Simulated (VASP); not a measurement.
# BiAu2 (Fd-3m) in VASP: band structure with PBEsol

Aim: the band structure of BiAu2 with PBEsol.

Program: VASP 6.6.1. These are calculated values, not measurements. Logs are shortened: lines on timing, memory, paths and dates and some standing lists are left out, and cuts for length are marked.

### 1 The structure

Symmetry: Fd-3m, No. 227, cubic system. Conventional cell: a = 7.944 Å, b = 7.944 Å, c = 7.944 Å, α = 90.00°, β = 90.00°, γ = 90.00°. Bi (site symmetry -43m) has 12 Au at 3.29 Å and 4 Bi at 3.44 Å as nearest neighbours. Around Au (site symmetry -3m) lie 6 Au at 2.81 Å.

### 2 Band structure, PBEsol

INCAR

```
ALGO = Normal ; EDIFF = 1E-7
ENCUT = 520 ; GGA = PS
ISIF = 2 ; ISMEAR = 0
LASPH = T ; LCHARG = F
LMAXMIX = 4 ; LREAL = F
LWAVE = F ; NBANDS = 46
NELM = 100 ; PREC = Accurate
SIGMA = 0.1
```

KPOINTS

```
k-points
0
Gamma
  8 8 8
```

POSCAR

```
BiAu2
1.0
    0.0000000000      3.9722170000      3.9722170000
    3.9722170000      0.0000000000      3.9722170000
    3.9722170000      3.9722170000      0.0000000000
Bi Au
2 4
Direct
    0.0000000000      0.0000000000      0.0000000000
    0.2500000000      0.2500000000      0.2500000000
    0.6250000000      0.6250000000      0.6250000000
    0.1250000000      0.6250000000      0.6250000000
    0.6250000000      0.6250000000      0.1250000000
    0.6250000000      0.1250000000      0.6250000000
```

KPOINTS_OPT

```
path GXWKGLUWLK,UX
20
line-mode
reciprocal
 0.0000000000  0.0000000000  0.0000000000  G
 0.5000000000  0.0000000000  0.5000000000  X

 0.5000000000  0.0000000000  0.5000000000  X
 0.5000000000  0.2500000000  0.7500000000  W

 0.5000000000  0.2500000000  0.7500000000  W
 0.3750000000  0.3750000000  0.7500000000  K

 0.3750000000  0.3750000000  0.7500000000  K
 0.0000000000  0.0000000000  0.0000000000  G

 0.0000000000  0.0000000000  0.0000000000  G
 0.5000000000  0.5000000000  0.5000000000  L

 0.5000000000  0.5000000000  0.5000000000  L
 0.6250000000  0.2500000000  0.6250000000  U

 0.6250000000  0.2500000000  0.6250000000  U
 0.5000000000  0.2500000000  0.7500000000  W

 0.5000000000  0.2500000000  0.7500000000  W
 0.5000000000  0.5000000000  0.5000000000  L

 0.5000000000  0.5000000000  0.5000000000  L
 0.3750000000  0.3750000000  0.7500000000  K

 0.6250000000  0.2500000000  0.6250000000  U
 0.5000000000  0.0000000000  0.5000000000  X
```

Potentials or basis: VASP PAW PBE potentials, release 64 (Bi_d, Au).

Run with:

```sh
> cat potpaw_PBE.64/Bi_d/POTCAR potpaw_PBE.64/Au/POTCAR > POTCAR
> mpirun -np 1 vasp_std > vasp.out
```

OUTCAR:

```text
EDIFF = 1E-7
   ENCUT = 520
   GGA = PS
   ISIF = 2
   ISMEAR = 0
   LASPH = T
   LREAL = F
   NELM = 100
   PREC = Accurate

 ion  position               nearest neighbor table
   1  0.000  0.000  0.000-   6 3.29   4 3.29   3 3.29   5 3.29   5 3.29   5 3.29   3 3.29   4 3.29
                             6 3.29   4 3.29   3 3.29   6 3.29   2 3.44   2 3.44   2 3.44   2 3.44
   2  0.250  0.250  0.250-   5 3.29   3 3.29   4 3.29   6 3.29   4 3.29   6 3.29   3 3.29   6 3.29
                             5 3.29   3 3.29   5 3.29   4 3.29   1 3.44   1 3.44   1 3.44   1 3.44
   3  0.625  0.625  0.625-   4 2.81   5 2.81   6 2.81   5 2.81   6 2.81   4 2.81   1 3.29   2 3.29
                             1 3.29   2 3.29   1 3.29   2 3.29
   4  0.125  0.625  0.625-   3 2.81   5 2.81   6 2.81   3 2.81   5 2.81   6 2.81   2 3.29   1 3.29
                             2 3.29   1 3.29   1 3.29   2 3.29
   5  0.625  0.625  0.125-   3 2.81   3 2.81   4 2.81   6 2.81   6 2.81   4 2.81   1 3.29   2 3.29
                             1 3.29   2 3.29   1 3.29   2 3.29
   6  0.625  0.125  0.625-   3 2.81   5 2.81   3 2.81   4 2.81   5 2.81   4 2.81   1 3.29   2 3.29
                             2 3.29   1 3.29   1 3.29   2 3.29

  LATTYP: Found a face centered cubic cell.
 ALAT       =     7.9444340000

  Lattice vectors:

 A1 = (   0.0000000000,   3.9722170000,   3.9722170000)
 A2 = (   3.9722170000,   0.0000000000,   3.9722170000)
 A3 = (   3.9722170000,   3.9722170000,   0.0000000000)

Analysis of symmetry for initial positions (statically):
=====================================================================
 Subroutine PRICEL returns:
 Original cell was already a primitive cell.

 Routine SETGRP: Setting up the symmetry group for a
 face centered cubic supercell.

 Subroutine GETGRP returns: Found 48 space group operations
 (whereof 24 operations were pure point group operations)
 out of a pool of 48 trial point group operations.

The static configuration has the point symmetry T_d .
 The point group associated with its full space group is O_h .

Analysis of symmetry for dynamics (positions and initial velocities):
=====================================================================
 Subroutine PRICEL returns:
 Original cell was already a primitive cell.

 Routine SETGRP: Setting up the symmetry group for a
 face centered cubic supercell.

 Subroutine GETGRP returns: Found 48 space group operations
 (whereof 24 operations were pure point group operations)
 out of a pool of 48 trial point group operations.

The dynamic configuration has the point symmetry T_d .
 The point group associated with its full space group is O_h .

 Subroutine INISYM returns: Found 48 space group operations
 (whereof 24 operations are pure point group operations),
 and found     1 'primitive' translations

----------------------------------------------------------------------------------------

                                     Primitive cell

  volume of cell :     125.3513

  direct lattice vectors                    reciprocal lattice vectors
     0.000000000  3.972217000  3.972217000    -0.125874291  0.125874291  0.125874291
     3.972217000  0.000000000  3.972217000     0.125874291 -0.125874291  0.125874291
     3.972217000  3.972217000  0.000000000     0.125874291  0.125874291 -0.125874291

  length of vectors
     5.617563154  5.617563154  5.617563154     0.218020668  0.218020668  0.218020668

  position of ions in fractional coordinates (direct lattice)
     0.000000000  0.000000000  0.000000000
     0.250000000  0.250000000  0.250000000
     0.625000000  0.625000000  0.625000000
     0.125000000  0.625000000  0.625000000
     0.625000000  0.625000000  0.125000000
     0.625000000  0.125000000  0.625000000

  ion indices of the primitive-cell ions
   primitive index   ion index
                 1           1
                 2           2
                 3           3
                 4           4
                 5           5
                 6           6

----------------------------------------------------------------------------------------

 KPOINTS: k-points

Automatic generation of k-mesh.
 Grid dimensions read from file:
 generate k-points for:    8    8    8

 Generating k-lattice:

  Cartesian coordinates                     Fractional coordinates (reciprocal lattice)
    -0.015734286  0.015734286  0.015734286     0.125000000  0.000000000  0.000000000
     0.015734286 -0.015734286  0.015734286     0.000000000  0.125000000  0.000000000
     0.015734286  0.015734286 -0.015734286     0.000000000  0.000000000  0.125000000

  Length of vectors
     0.027252584  0.027252584  0.027252584

  Shift w.r.t. Gamma in fractional coordinates (k-lattice)
     0.000000000  0.000000000  0.000000000

 Subroutine IBZKPT returns following result:
 ===========================================

 Found     29 irreducible k-points:

 Following reciprocal coordinates:
            Coordinates               Weight
  0.000000  0.000000  0.000000      1.000000
  0.125000  0.000000  0.000000      8.000000
  0.250000  0.000000  0.000000      8.000000
  0.375000  0.000000  0.000000      8.000000
  0.500000  0.000000  0.000000      4.000000
  0.125000  0.125000  0.000000      6.000000
[... 16 lines left out ...]
  0.500000  0.250000  0.125000     48.000000
 -0.375000  0.250000  0.125000     24.000000
 [... further k-points ...]
   k-points           NKPTS =     29   k-points in BZ     NKDIM =     29   number of bands    NBANDS=     46
   number of dos      NEDOS =    301   number of ions     NIONS =      6
   total plane-waves  NPLWV =  74088
   dimension x,y,z NGX =    42 NGY =   42 NGZ =   42
   dimension x,y,z NGXF=    84 NGYF=   84 NGZF=   84
   ions per type =               2   4
   NGX,Y,Z   is equivalent  to a cutoff of  12.43, 12.43, 12.43 a.u.
   NGXF,Y,Z  is equivalent  to a cutoff of  24.86, 24.86, 24.86 a.u.
 SYSTEM =  unknown system
   PREC   = accura    normal or accurate (medium, high low for compatibility)
   ISTART =      0    job   : 0-new  1-cont  2-samecut
   ICHARG =      2    charge: 1-file 2-atom 10-const
   ISPIN  =      1    spin polarized calculation?
   LNONCOLLINEAR =      F non collinear calculations
   LSORBIT =      F    spin-orbit coupling
   LASPH  =      T    aspherical Exc in radial PAW
   ENCUT  =  520.0 eV  38.22 Ry    6.18 a.u.  10.44 10.44 10.44*2*pi/ulx,y,z
   NELM   =    100;   NELMIN=  2; NELMDL= -5     # of ELM steps
   EDIFF  = 0.1E-06   stopping-criterion for ELM
   LREAL  =      F    real-space projection
   EDIFFG = 0.1E-05   stopping-criterion for IOM
   NSW    =      0    number of steps for IOM
   IBRION =     -1    ionic relax: 0-MD 1-quasi-New 2-CG
   NFREE  =      0    steps in history (QN), initial steepest desc. (CG)
   ISIF   =      2    stress and relaxation
   ISYM   =      2    0-nonsym 1-usesym 2-fastsym
   POTIM  = 0.5000    time-step for ionic-motion
   TEBEG  =    0.0;   TEEND  =   0.0 temperature during run
   PSTRESS=    0.0 pullay stress
   NELECT =      74.0000    total number of electrons
   NUPDOWN=      -1.0000    fix difference up-down
   EMIN   =  10.00;   EMAX   =-10.00  energy-range for DOS
   EFERMI =   0.00;   METHOD = LEGACY
   ISMEAR =     0;   SIGMA  =   0.10  broadening in eV -4-tet -1-fermi 0-gaus
   EFERMI_NEDOS =   21; number of points for ismear=-14 and -15
   IALGO  =     38    algorithm
   IMIX   =      4    mixing-type and parameters
     AMIX     =   0.40;   BMIX     =  1.00
     AMIX_MAG =   1.60;   BMIX_MAG =  1.00
  volume/ion in A,a.u.               =      20.89       140.99
  Fermi-wavevector in a.u.,A,eV,Ry     =   1.373333  2.595223 25.661170  1.886043
  Thomas-Fermi vector in A             =   2.498859
   LORBIT       =      0    0 simple, 1 ext, 2 COOP (PROOUT), +10 PAW based schemes
   GGA     = PS    functional components
   LHFCALC =     F    Hartree Fock is set to
   AEXX    =    0.0000 exact exchange contribution
   IVDW    =     0    specifies the selected vdW correction
   LEPSILON=     F    determine dielectric tensor
   LRPA    =     F    only Hartree local field effects (RPA)
 non-spin polarized calculation
 Gauss-broadening in eV      SIGMA  =   0.10
  energy-cutoff  :      520.00
  volume of cell :      125.35
 maximum number of plane-waves:      3399
 NGX is ok and might be reduce to    42
   NGX = 21   NGY = 21   NGZ = 21

 number of electron      73.9999985 magnetization

 Free energy of the ion-electron system (eV)
  ---------------------------------------------------
  ext. energy  EPLUGINS =         0.00000000
  ---------------------------------------------------
  free energy    TOTEN  =       -24.68909721 eV

  energy without entropy =      -24.67863904  energy(sigma->0) =      -24.68386812

 E-fermi :   9.0820     XC(G=0): -11.9771

 val. band max:        9.0653545129   @ k =   0.5000   0.1250   0.0000
 cond. band min:       9.1026094977   @ k =  -0.2500   0.1250   0.0000
 fundamental gap:      0.0372549847
 Fermi energy:         9.0819619206

 k-point     1 :       0.0000    0.0000    0.0000
  band No.  band energies     occupation
      1     -13.9613      2.00000
      2     -13.9613      2.00000
      3     -13.9613      2.00000
      4     -13.9427      2.00000
      5     -13.9427      2.00000
      6     -13.8718      2.00000
[... 38 lines left out ...]
     45      12.5870      0.00000
     46      16.7704      0.00000

 k-point     2 :       0.1250    0.0000    0.0000
  band No.  band energies     occupation
      1     -13.9636      2.00000
      2     -13.9636      2.00000
      3     -13.9598      2.00000
      4     -13.9397      2.00000
      5     -13.9397      2.00000
      6     -13.8760      2.00000
[... 38 lines left out ...]
     45      13.3735      0.00000
     46      16.0045      0.00000

 k-point     3 :       0.2500    0.0000    0.0000
  band No.  band energies     occupation
      1     -13.9671      2.00000
      2     -13.9671      2.00000
      3     -13.9566      2.00000
      4     -13.9344      2.00000
      5     -13.9344      2.00000
      6     -13.8817      2.00000
[... 38 lines left out ...]
     45      14.3828      0.00000
     46      15.5346      0.00000

 k-point     4 :       0.3750    0.0000    0.0000
  band No.  band energies     occupation
      1     -13.9690      2.00000
      2     -13.9690      2.00000
      3     -13.9541      2.00000
      4     -13.9310      2.00000
      5     -13.9310      2.00000
      6     -13.8854      2.00000
[... 920 lines left out ...]
     45      14.5430      0.00000
     46      15.9115      0.00000

 k-point    23 :       0.5000    0.2500    0.1250
  band No.  band energies     occupation
      1     -13.9755      2.00000
      2     -13.9726      2.00000
      3     -13.9447      2.00000
      4     -13.9270      2.00000
      5     -13.9195      2.00000
      6     -13.8997      2.00000
[... 38 lines left out ...]
     45      15.2860      0.00000
     46      15.6937      0.00000

 k-point    24 :      -0.3750    0.2500    0.1250
  band No.  band energies     occupation
      1     -13.9775      2.00000
      2     -13.9732      2.00000
      3     -13.9407      2.00000
      4     -13.9237      2.00000
      5     -13.9197      2.00000
      6     -13.8989      2.00000
[... 38 lines left out ...]
     45      15.1706      0.00000
     46      16.2662      0.00000

 [... further k-points ...]

------------------------ aborting loop because EDIFF is reached ----------------------------------------

  FORCE on cell =-STRESS in cart. coord.  units (eV):
  Direction    XX          YY          ZZ          XY          YZ          ZX
  --------------------------------------------------------------------------------------
  -------------------------------------------------------------------------------------
  Total       -0.1678733     -0.1678733     -0.1678733      0.0000000      0.0000000      0.0000000
  in kB       -2.1456720     -2.1456720     -2.1456720      0.0000000      0.0000000      0.0000000
  external PRESSURE =      -2.1456720 kB  Pullay stress =       0.0000000 kB

 VOLUME and BASIS-vectors are now :
 -----------------------------------------------------------------------------
  energy-cutoff  :      520.00
  volume of cell :      125.35
      direct lattice vectors                 reciprocal lattice vectors
     0.000000000  3.972217000  3.972217000    -0.125874291  0.125874291  0.125874291
     3.972217000  0.000000000  3.972217000     0.125874291 -0.125874291  0.125874291
     3.972217000  3.972217000  0.000000000     0.125874291  0.125874291 -0.125874291

 POSITION                                       TOTAL-FORCE (eV/Angst)
 -----------------------------------------------------------------------------------
      0.00000      0.00000      0.00000        -0.000000     -0.000000     -0.000000
      1.98611      1.98611      1.98611         0.000000      0.000000      0.000000
      4.96527      4.96527      4.96527         0.000000     -0.000000      0.000000
      4.96527      2.97916      2.97916         0.000000     -0.000000      0.000000
      2.97916      2.97916      4.96527         0.000000     -0.000000      0.000000
      2.97916      4.96527      2.97916         0.000000     -0.000000      0.000000
 -----------------------------------------------------------------------------------
    total drift:                                0.000000      0.000000      0.000000

  FREE ENERGIE OF THE ION-ELECTRON SYSTEM (eV)
  ---------------------------------------------------
  free  energy   TOTEN  =       -24.6890972093 eV

  energy  without entropy=      -24.6786390400  energy(sigma->0) =      -24.68386812
```

Wall time 10 min (1 thread of Intel Xeon Platinum 8559C (Emerald Rapids), shared host); peak memory 0.4 GiB.

Results:

- Free energy: -24.6891 eV
- Pressure: -0.2 GPa
- Band gap along the path: none (metal or under the smearing width)

Levels at the corners of the path, in eV from the Fermi level:
| point | band 35 | band 36 | band 37 | band 38 | band 39 | band 40 |
| --- | --- | --- | --- | --- | --- | --- |
| Γ | -1.59 | -1.59 | 0.06 | 0.06 | 0.06 | 0.16 |
| X | -1.42 | -1.42 | 1.31 | 1.31 | 3.06 | 3.06 |
| X | -1.42 | -1.42 | 1.31 | 1.31 | 3.06 | 3.06 |
| W | -1.20 | -1.20 | -0.39 | -0.39 | 2.99 | 2.99 |
| W | -1.20 | -1.20 | -0.39 | -0.39 | 2.99 | 2.99 |
| K | -1.42 | -1.18 | 0.07 | 0.48 | 2.23 | 2.67 |
| K | -1.42 | -1.18 | 0.07 | 0.48 | 2.23 | 2.67 |
| Γ | -1.59 | -1.59 | 0.06 | 0.06 | 0.06 | 0.16 |
| Γ | -1.59 | -1.59 | 0.06 | 0.06 | 0.06 | 0.16 |
| L | -1.91 | -1.59 | 0.36 | 0.67 | 0.67 | 2.27 |
| L | -1.91 | -1.59 | 0.36 | 0.67 | 0.67 | 2.27 |
| U | -1.42 | -1.18 | 0.07 | 0.48 | 2.23 | 2.67 |
| U | -1.42 | -1.18 | 0.07 | 0.48 | 2.23 | 2.67 |
| W | -1.20 | -1.20 | -0.39 | -0.39 | 2.99 | 2.99 |
| W | -1.20 | -1.20 | -0.39 | -0.39 | 2.99 | 2.99 |
| L | -1.91 | -1.59 | 0.36 | 0.67 | 0.67 | 2.27 |
| L | -1.91 | -1.59 | 0.36 | 0.67 | 0.67 | 2.27 |
| K | -1.42 | -1.18 | 0.07 | 0.48 | 2.23 | 2.67 |
| U | -1.42 | -1.18 | 0.07 | 0.48 | 2.23 | 2.67 |
| X | -1.42 | -1.42 | 1.31 | 1.31 | 3.06 | 3.06 |

Caveat: the PAW data sets were made with another functional, which shifts forces and pressure a little; spin-orbit coupling is left out, which moves the levels of the heavy elements.
